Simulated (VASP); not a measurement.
**Sb2Se3 (Antimonselite): structure and properties in VASP**

How well does LDA reproduce what experiment finds for Sb2Se3 (Antimonselite)? The cell is relaxed first, and properties follow on it. The steps: full relaxation (LDA), second relaxation, density, ELF and potential (LDA), bands along the symmetry lines (LDA), density of states (LDA), optical spectrum (LDA) and band structure (TB-mBJ). The start is a cell from a database of measured crystal structures.

Program: VASP 6.6.1. Level of theory: LDA; plane waves and PAW (Sb, Se), in the first sound run; inputs show where later runs differ. Results are calculated unless marked as measured.

The experiments to compare with:

For Sb2Se3, orthorhombic (single crystal; values given with literature citations), “Excitonic and electronic transitions in Me–Sb2Se3 structures” (2020, pmc:7372245) quotes earlier work: lattice constant a (a, Pnma setting) 11.6901 Å [Value carries literature citations although described as XRD result; measurement …]; lattice constant c (c, Pnma setting) 11.4894 Å [Value carries literature citations although described as XRD result; measurement …].

## 1. The structure

Before any relaxation, the start is as follows. It takes space group Pnma (No. 62, orthorhombic). Conventional cell: a = 11.794 Å, b = 3.986 Å, c = 11.648 Å, α = 90.00°, β = 90.00°, γ = 90.00°. Nearest to Sb lie 6 Se at 2.66 to 3.25 Å. Sb has 5 Se at 2.59 to 3.01 Å nearest. Nearest to Se lie 3 Sb at 2.68 to 3.25 Å. Nearest to Se lie 3 Sb at 2.66 to 2.80 Å. Nearest to Se lie 5 Sb at 2.59 to 3.22 Å. Farther neighbours and most contacts between anions are not listed.

## 2. Full relaxation (LDA)

The start need not lie at this functional's minimum. ISIF = 3 frees volume, shape and positions, and EDIFFG sets the threshold on forces and stress at which the search stops. LDA, the lowest rung, knows the local density alone.

INCAR reads:

```
SYSTEM = Sb2Se3
PREC = Accurate
ENCUT = 400
EDIFF = 1E-06
NELM = 100
ISMEAR = 0
SIGMA = 0.05
LREAL = .FALSE.
ALGO = Normal
GGA = CA
NBANDS = 76
LORBIT = 11
LWAVE = .FALSE.
LCHARG = .FALSE.
KPAR = 2
NCORE = 4
IBRION = 2
NSW = 60
ISIF = 3
EDIFFG = -0.01
```

POSCAR reads:

```
Sb2Se3
1.0
   11.7940000000      0.0000000000      0.0000000000
    0.0000000000      3.9860000000      0.0000000000
    0.0000000000      0.0000000000     11.6480000000
Sb Se
8 12
Direct
    0.5304000000      0.2500000000      0.1721000000
    0.9696000000      0.7500000000      0.6721000000
    0.0304000000      0.2500000000      0.3279000000
    0.4696000000      0.7500000000      0.8279000000
    0.6475000000      0.7500000000      0.4604000000
    0.8525000000      0.2500000000      0.9604000000
    0.1475000000      0.7500000000      0.0396000000
    0.3525000000      0.2500000000      0.5396000000
    0.6289000000      0.7500000000      0.0553000000
    0.8711000000      0.2500000000      0.5553000000
    0.1289000000      0.7500000000      0.4447000000
    0.3711000000      0.2500000000      0.9447000000
    0.7141000000      0.2500000000      0.3051000000
    0.7859000000      0.7500000000      0.8051000000
    0.2141000000      0.2500000000      0.1949000000
    0.2859000000      0.7500000000      0.6949000000
    0.4464000000      0.7500000000      0.3713000000
    0.0536000000      0.2500000000      0.8713000000
    0.9464000000      0.7500000000      0.1287000000
    0.5536000000      0.2500000000      0.6287000000
```

KPOINTS reads:

```
Automatic mesh
0
Gamma
2 6 2
0 0 0
```

PAW data sets: Sb and Se (LDA family, release 64).

Launch:

```console
mpirun -np 8 vasp_std
```

Log:

```text
[banner, memory and clock lines left out]
running    8 mpi-ranks, on    1 nodes
 distrk:  each k-point on    4 cores,    2 groups
 distr:  one band on    4 cores,    1 groups

 POSCAR found type information on POSCAR SbSe
 POSCAR found :  2 types and      20 ions
|                                                                             |
|               ----> ADVICE to this user running VASP <----                  |
|                                                                             |
|     You have a (more or less) 'large supercell' and for larger cells it     |
|     might be more efficient to use real-space projection operators.         |
|     Therefore, try LREAL= Auto in the INCAR file.                           |
|     Mind: For very accurate calculation, you might also keep the            |
|     reciprocal projection scheme (i.e. LREAL=.FALSE.).                      |
|                                                                             |

 LDA part: xc-table for (Slater(with rela. corr.)+CA(PZ))
 , standard interpolation
 POSCAR, INCAR and KPOINTS ok, starting setup
 FFT: planning ... GRIDC
 FFT: planning ... GRID_SOFT
 FFT: planning ... GRID
 WAVECAR not read
 entering main loop
       N       E                     dE             d eps       ncg     rms          rms(c)
DAV:   1     0.595812454162E+03    0.59581E+03   -0.35285E+04  2432   0.988E+02
DAV:   2    -0.256706893736E+02   -0.62148E+03   -0.59100E+03  2964   0.190E+02
DAV:   3    -0.937838080325E+02   -0.68113E+02   -0.66630E+02  2920   0.700E+01
DAV:   4    -0.954996525493E+02   -0.17158E+01   -0.16961E+01  3040   0.114E+01
DAV:   5    -0.955434438894E+02   -0.43791E-01   -0.43694E-01  3040   0.175E+00    0.127E+01
DAV:   6    -0.932117810170E+02    0.23317E+01   -0.39733E+00  2676   0.529E+00    0.861E+00
DAV:   7    -0.931335175361E+02    0.78263E-01   -0.12832E+00  2912   0.266E+00    0.255E+00
DAV:   8    -0.931053127982E+02    0.28205E-01   -0.76029E-02  2868   0.833E-01    0.110E+00
DAV:   9    -0.931018093153E+02    0.35035E-02   -0.17539E-02  2904   0.404E-01    0.202E-01
DAV:  10    -0.931017715891E+02    0.37726E-04   -0.13429E-03  2916   0.129E-01    0.969E-02
DAV:  11    -0.931017859245E+02   -0.14335E-04   -0.29220E-04  3128   0.453E-02    0.442E-02
DAV:  12    -0.931017920898E+02   -0.61653E-05   -0.35765E-05  3020   0.221E-02    0.151E-02
DAV:  13    -0.931017957262E+02   -0.36364E-05   -0.10155E-05  2800   0.104E-02    0.917E-03
DAV:  14    -0.931017955601E+02    0.16613E-06   -0.13629E-06  1696   0.353E-03
   1 F= -.93101796E+02 E0= -.93101796E+02  d E =-.931018E+02
 curvature:   0.00 expect dE= 0.000E+00 dE for cont linesearch  0.000E+00
 trial: gam= 0.00000 g(F)=  0.195E-01 g(S)=  0.255E+00 ort = 0.000E+00 (trialstep = 0.100E+01)
 search vector abs. value=  0.275E+00
 bond charge predicted
       N       E                     dE             d eps       ncg     rms          rms(c)
DAV:   1    -0.937071600982E+02   -0.60536E+00   -0.12732E+01  2532   0.918E+00    0.398E+00
DAV:   2    -0.933285099965E+02    0.37865E+00   -0.77380E-01  2588   0.238E+00    0.158E+00
DAV:   3    -0.932277028133E+02    0.10081E+00   -0.28321E-01  2672   0.123E+00    0.556E-01
DAV:   4    -0.932169054865E+02    0.10797E-01   -0.11751E-02  2928   0.351E-01    0.351E-01
DAV:   5    -0.932139684091E+02    0.29371E-02   -0.64039E-03  2732   0.195E-01    0.187E-01
DAV:   6    -0.932139427261E+02    0.25683E-04   -0.35199E-04  2896   0.533E-02    0.698E-02
DAV:   7    -0.932139015954E+02    0.41131E-04   -0.12823E-04  2772   0.287E-02    0.183E-02
DAV:   8    -0.932139007801E+02    0.81530E-06   -0.10200E-05  2792   0.995E-03    0.697E-03
DAV:   9    -0.932139008178E+02   -0.37709E-07   -0.17056E-06  1528   0.340E-03
   2 F= -.93213901E+02 E0= -.93213901E+02  d E =-.112105E+00
[... from here on, the cycles between the ionic steps are left out ...]
   3 F= -.93218738E+02 E0= -.93218738E+02  d E =-.116943E+00
   4 F= -.93297275E+02 E0= -.93297275E+02  d E =-.785366E-01
   5 F= -.93320157E+02 E0= -.93320157E+02  d E =-.101419E+00
   6 F= -.93351971E+02 E0= -.93351971E+02  d E =-.318144E-01
   7 F= -.93357477E+02 E0= -.93357477E+02  d E =-.373196E-01
   8 F= -.93371128E+02 E0= -.93371128E+02  d E =-.136509E-01
   9 F= -.93371677E+02 E0= -.93371677E+02  d E =-.142002E-01
  10 F= -.93376525E+02 E0= -.93376525E+02  d E =-.484823E-02
  11 F= -.93377444E+02 E0= -.93377444E+02  d E =-.576747E-02
  12 F= -.93380345E+02 E0= -.93380345E+02  d E =-.290084E-02
  13 F= -.93382546E+02 E0= -.93382546E+02  d E =-.510180E-02
  14 F= -.93384637E+02 E0= -.93384637E+02  d E =-.209112E-02
  15 F= -.93385142E+02 E0= -.93385142E+02  d E =-.259577E-02
  16 F= -.93386211E+02 E0= -.93386211E+02  d E =-.106915E-02
  17 F= -.93386225E+02 E0= -.93386225E+02  d E =-.108304E-02
  18 F= -.93386850E+02 E0= -.93386850E+02  d E =-.624749E-03
  19 F= -.93387187E+02 E0= -.93387187E+02  d E =-.961792E-03
  20 F= -.93387763E+02 E0= -.93387763E+02  d E =-.576641E-03
  21 F= -.93388212E+02 E0= -.93388212E+02  d E =-.102528E-02
  22 F= -.93388442E+02 E0= -.93388442E+02  d E =-.229574E-03
  23 F= -.93388444E+02 E0= -.93388444E+02  d E =-.231942E-03
  24 F= -.93388707E+02 E0= -.93388707E+02  d E =-.262732E-03
  25 F= -.93388798E+02 E0= -.93388798E+02  d E =-.353957E-03
 curvature:  -3.91 expect dE=-0.339E-03 dE for cont linesearch -0.689E-08
 trial: gam= 0.14926 g(F)=  0.854E-04 g(S)=  0.138E-05 ort = 0.147E-05 (trialstep = 0.128E+01)
 search vector abs. value=  0.114E-03
 bond charge predicted
       N       E                     dE             d eps       ncg     rms          rms(c)
DAV:   1    -0.933888463675E+02   -0.47912E-04   -0.68815E-03  2432   0.220E-01    0.361E-02
DAV:   2    -0.933888872357E+02   -0.40868E-04   -0.49878E-04  2960   0.563E-02    0.119E-02
DAV:   3    -0.933888854519E+02    0.17838E-05   -0.79786E-06  2976   0.878E-03    0.870E-03
DAV:   4    -0.933888844597E+02    0.99217E-06   -0.15535E-06  1568   0.374E-03
  26 F= -.93388884E+02 E0= -.93388884E+02  d E =-.864866E-04
 trial-energy change:   -0.000086  1 .order   -0.000087   -0.000111   -0.000063
 step:   2.9390(harm=  2.9390)  dis= 0.00215  next Energy=   -93.388926 (dE=-0.128E-03)
 reached required accuracy - stopping structural energy minimisation
```

The job ended after 8.4 min (8 MPI ranks of Intel Xeon 6975P-C (Granite Rapids), shared host; peak memory 2.1 GiB; 64 min of CPU time).

The logs omit lines about the potential files and the build; timing stands in the text.

OUTCAR, selected parts (step 2):

```text
ion  position               nearest neighbor table
   1  0.530  0.250  0.172-  13 2.66   9 2.68   9 2.68  17 3.22  17 3.22  12 3.25
   2  0.970  0.750  0.672-  14 2.66  10 2.68  10 2.68  18 3.22  18 3.22  11 3.25
   3  0.030  0.250  0.328-  15 2.66  11 2.68  11 2.68  19 3.22  19 3.22  10 3.25
   4  0.470  0.750  0.828-  16 2.66  12 2.68  12 2.68  20 3.22  20 3.22   9 3.25
   5  0.648  0.750  0.460-  17 2.59  13 2.80  13 2.80  20 3.01  20 3.01
   6  0.852  0.250  0.960-  18 2.59  14 2.80  14 2.80  19 3.01  19 3.01
   7  0.148  0.750  0.040-  19 2.59  15 2.80  15 2.80  18 3.01  18 3.01
   8  0.352  0.250  0.540-  20 2.59  16 2.80  16 2.80  17 3.01  17 3.01
   9  0.629  0.750  0.055-   1 2.68   1 2.68   4 3.25
  10  0.871  0.250  0.555-   2 2.68   2 2.68   3 3.25
  11  0.129  0.750  0.445-   3 2.68   3 2.68   2 3.25
  12  0.371  0.250  0.945-   4 2.68   4 2.68   1 3.25
  13  0.714  0.250  0.305-   1 2.66   5 2.80   5 2.80
  14  0.786  0.750  0.805-   2 2.66   6 2.80   6 2.80
  15  0.214  0.250  0.195-   3 2.66   7 2.80   7 2.80
  16  0.286  0.750  0.695-   4 2.66   8 2.80   8 2.80
  17  0.446  0.750  0.371-   5 2.59   8 3.01   8 3.01   1 3.22   1 3.22
  18  0.054  0.250  0.871-   6 2.59   7 3.01   7 3.01   2 3.22   2 3.22
  19  0.946  0.750  0.129-   7 2.59   6 3.01   6 3.01   3 3.22   3 3.22
  20  0.554  0.250  0.629-   8 2.59   5 3.01   5 3.01   4 3.22   4 3.22

  LATTYP: Found a simple orthorhombic cell.
 ALAT       =     3.9860000000
 B/A-ratio  =     2.9222277973
 C/A-ratio  =     2.9588559960

 Subroutine GETGRP returns: Found  8 space group operations
 (whereof  2 operations were pure point group operations)

The static configuration has the point symmetry S_2 .
 The point group associated with its full space group is D_2h.

 Found     16 irreducible k-points:

   k-points           NKPTS =     16   k-points in BZ     NKDIM =     16   number of bands    NBANDS=     76

   dimension x,y,z NGX =    80 NGY =   28 NGZ =   80
   dimension x,y,z NGXF=   160 NGYF=   56 NGZF=  160

   ENCUT  =  400.0 eV  29.40 Ry    5.42 a.u.  19.23  6.50 18.99*2*pi/ulx,y,z

   NELECT =     112.0000    total number of electrons

 k-points in reciprocal lattice and weights: Automatic mesh
   0.00000000  0.00000000  0.00000000       0.042
   0.50000000  0.00000000  0.00000000       0.042
   0.00000000  0.16666667  0.00000000       0.083
   0.50000000  0.16666667  0.00000000       0.083
   0.00000000  0.33333333  0.00000000       0.083
   0.50000000  0.33333333  0.00000000       0.083
   0.00000000  0.50000000  0.00000000       0.042
   0.50000000  0.50000000  0.00000000       0.042
   0.00000000  0.00000000  0.50000000       0.042
[...]
0.00000000  0.50000000  0.50000000       0.042
   0.50000000  0.50000000  0.50000000       0.042

 average (electrostatic) potential at core
       1 -88.5802       2 -88.5802       3 -88.5802       4 -88.5802       5 -88.5778
       6 -88.5778       7 -88.5778       8 -88.5778       9 -58.7928      10 -58.7928
      11 -58.7928      12 -58.7928      13 -58.8851      14 -58.8851      15 -58.8851
      16 -58.8851      17 -58.8571      18 -58.8571      19 -58.8571      20 -58.8571

 E-fermi :   5.5130

 k-point     1 :       0.0000    0.0000    0.0000
  band No.  band energies     occupation
    ...
     52       4.6278      2.00000
     53       4.7846      2.00000
     54       5.1077      2.00000
     55       5.1629      2.00000
     56       5.1876      2.00000
     57       6.1527      0.00000
     58       6.4217      0.00000
     59       6.4765      0.00000
     60       6.7400      0.00000
     61       6.9935      0.00000
    ...

 k-point     2 :       0.5000    0.0000    0.0000
  band No.  band energies     occupation
    ...
     52       4.6434      2.00000
     53       4.9989      2.00000
     54       4.9989      2.00000
     55       5.2686      2.00000
     56       5.2686      2.00000
     57       6.2996      0.00000
     58       6.2996      0.00000
     59       6.4787      0.00000
     60       6.4787      0.00000
     61       7.0314      0.00000
    ...

 k-point     3 :       0.0000    0.1667    0.0000
  band No.  band energies     occupation
    ...
     52       4.5876      2.00000
     53       4.7570      2.00000
     54       4.9145      2.00000
     55       5.0621      2.00000
     56       5.1116      2.00000
     57       6.1733      0.00000
     58       6.2816      0.00000
     59       6.8278      0.00000
     60       6.9713      0.00000
     61       7.2864      0.00000
    ...

  Total       -0.0066483      0.0045276     -0.0367575      0.0000000     -0.0000000      0.0000000
  in kB       -0.0208104      0.0141724     -0.1150580      0.0000000     -0.0000000      0.0000000
  external PRESSURE =      -0.0405653 kB  Pullay stress =       0.0000000 kB

  energy-cutoff  :      400.00
  volume of cell :      511.85
      direct lattice vectors                 reciprocal lattice vectors
    11.551512534  0.000000000  0.000000000     0.086568750  0.000000000  0.000000000
     0.000000000  3.957971563  0.000000000     0.000000000  0.252654670 -0.000000000
     0.000000000  0.000000000 11.195107853     0.000000000 -0.000000000  0.089324731

 POSITION                                       TOTAL-FORCE (eV/Angst)
 -----------------------------------------------------------------------------------
      5.99316      0.98949      1.91993         0.001708      0.000000      0.001105
     11.33411      2.96848      7.51748        -0.001708      0.000000      0.001105
      0.21741      0.98949      3.67762         0.001708     -0.000000     -0.001105
      5.55835      2.96848      9.27518        -0.001708     -0.000000     -0.001105
      7.54631      2.96848      5.17171        -0.002101     -0.000000     -0.000390
      9.78096      0.98949     10.76926         0.002101     -0.000000     -0.000390
      1.77056      2.96848      0.42585        -0.002101      0.000000      0.000390
      4.00520      0.98949      6.02340         0.002101      0.000000      0.000390
      7.27307      2.96848      0.59726         0.000523      0.000000      0.005582
     10.05420      0.98949      6.19482        -0.000523      0.000000      0.005582
      1.49731      2.96848      5.00029         0.000523     -0.000000     -0.005582
      4.27845      0.98949     10.59784        -0.000523     -0.000000     -0.005582
      8.28138      0.98949      3.37872        -0.001905     -0.000000     -0.005164
      9.04589      2.96848      8.97628         0.001905     -0.000000     -0.005164
      2.50563      0.98949      2.21883        -0.001905      0.000000      0.005164
      3.27013      2.96848      7.81638         0.001905      0.000000      0.005164
      5.14306      2.96848      4.10920        -0.001238     -0.000000     -0.008391
      0.63269      0.98949      9.70675         0.001238     -0.000000     -0.008391
     10.91882      2.96848      1.48835        -0.001238      0.000000      0.008391
      6.40845      0.98949      7.08591         0.001238      0.000000      0.008391
 -----------------------------------------------------------------------------------
    total drift:                                0.000000      0.000000     -0.000000

  FREE ENERGIE OF THE ION-ELECTRON SYSTEM (eV)
  ---------------------------------------------------
  free  energy   TOTEN  =       -93.3888844597 eV

  energy  without entropy=      -93.3888844597  energy(sigma->0) =      -93.38888446

 reached required accuracy - stopping structural energy minimisation

 total charge
# of ion       s       p       d       tot
------------------------------------------
    1        1.306   0.947   0.069   2.323
    2        1.306   0.947   0.069   2.323
    3        1.306   0.947   0.069   2.323
    4        1.306   0.947   0.069   2.323
    5        1.300   0.957   0.068   2.326
    6        1.300   0.957   0.068   2.326
    7        1.300   0.957   0.068   2.326
    8        1.300   0.957   0.068   2.326
    9        1.490   2.290   0.031   3.811
   10        1.490   2.290   0.031   3.811
   11        1.490   2.290   0.031   3.811
   12        1.490   2.290   0.031   3.811
   13        1.493   2.279   0.033   3.805
   14        1.493   2.279   0.033   3.805
   15        1.493   2.279   0.033   3.805
   16        1.493   2.279   0.033   3.805
   17        1.490   2.289   0.032   3.811
   18        1.490   2.289   0.032   3.811
   19        1.490   2.289   0.032   3.811
   20        1.490   2.289   0.032   3.811
--------------------------------------------------
tot         28.320  35.055   0.931  64.305

[... 3 further parts left out ...]
```

CONTCAR:

```
Sb2Se3
   1.00000000000000
    11.5515125344409313    0.0000000000000000    0.0000000000000000
     0.0000000000000000    3.9579715630972059    0.0000000000000000
     0.0000000000000000    0.0000000000000000   11.1951078530297377
  Sb              Se
     8    12
Direct
     0.5188205655348139    0.2500000000000000    0.1714973226454424
     0.9811794344651861    0.7500000000000000    0.6714973226454425
     0.0188205655348139    0.2500000000000000    0.3285026773545575
     0.4811794344651861    0.7500000000000000    0.8285026773545575
     0.6532748097449530    0.7500000000000000    0.4619613603775903
     0.8467251902550470    0.2500000000000000    0.9619613603775899
     0.1532748097449531    0.7500000000000000    0.0380386396224098
     0.3467251902550470    0.2500000000000000    0.5380386396224101
     0.6296203573310852    0.7500000000000000    0.0533504996476924
     0.8703796426689148    0.2500000000000000    0.5533504996476925
     0.1296203573310852    0.7500000000000000    0.4466495003523077
     0.3703796426689146    0.2500000000000000    0.9466495003523075
     0.7169088603795623    0.2500000000000000    0.3018035421811374
     0.7830911396204377    0.7500000000000000    0.8018035421811374
     0.2169088603795624    0.2500000000000000    0.1981964578188626
     0.2830911396204377    0.7500000000000000    0.6981964578188626
     0.4452285654600942    0.7500000000000000    0.3670532707805222
     0.0547714345399059    0.2500000000000000    0.8670532707805222
     0.9452285654600940    0.7500000000000000    0.1329467292194778
     0.5547714345399060    0.2500000000000000    0.6329467292194778
```

The gap is read on the k-mesh alone, so it is an upper bound where the band edges lie off the mesh. The run keeps the 8 symmetry operations of its start, so it cannot find a distortion of lower symmetry.

(Part 1 of 6 ends here.)

[Lines on the potential files, build, host, timing and source positions are cut from VASP's logs without a mark.]

[Logs are printed without paths, hosts, clocks, repeated set-up lines and the standing remarks that a program may print on its own settings, such as how far it seeks lower states.]

[Hosts, paths, dates, database ids (printed as entryN), source tags and the programs' standing remarks are cut or masked in the printed files.]

[A measured line is paired with the nearest computed mode of its activity, which favours agreement.]

[In band tables of VASP the shares of atoms and orbitals are scaled to a sum of 1 inside the atoms' spheres.]
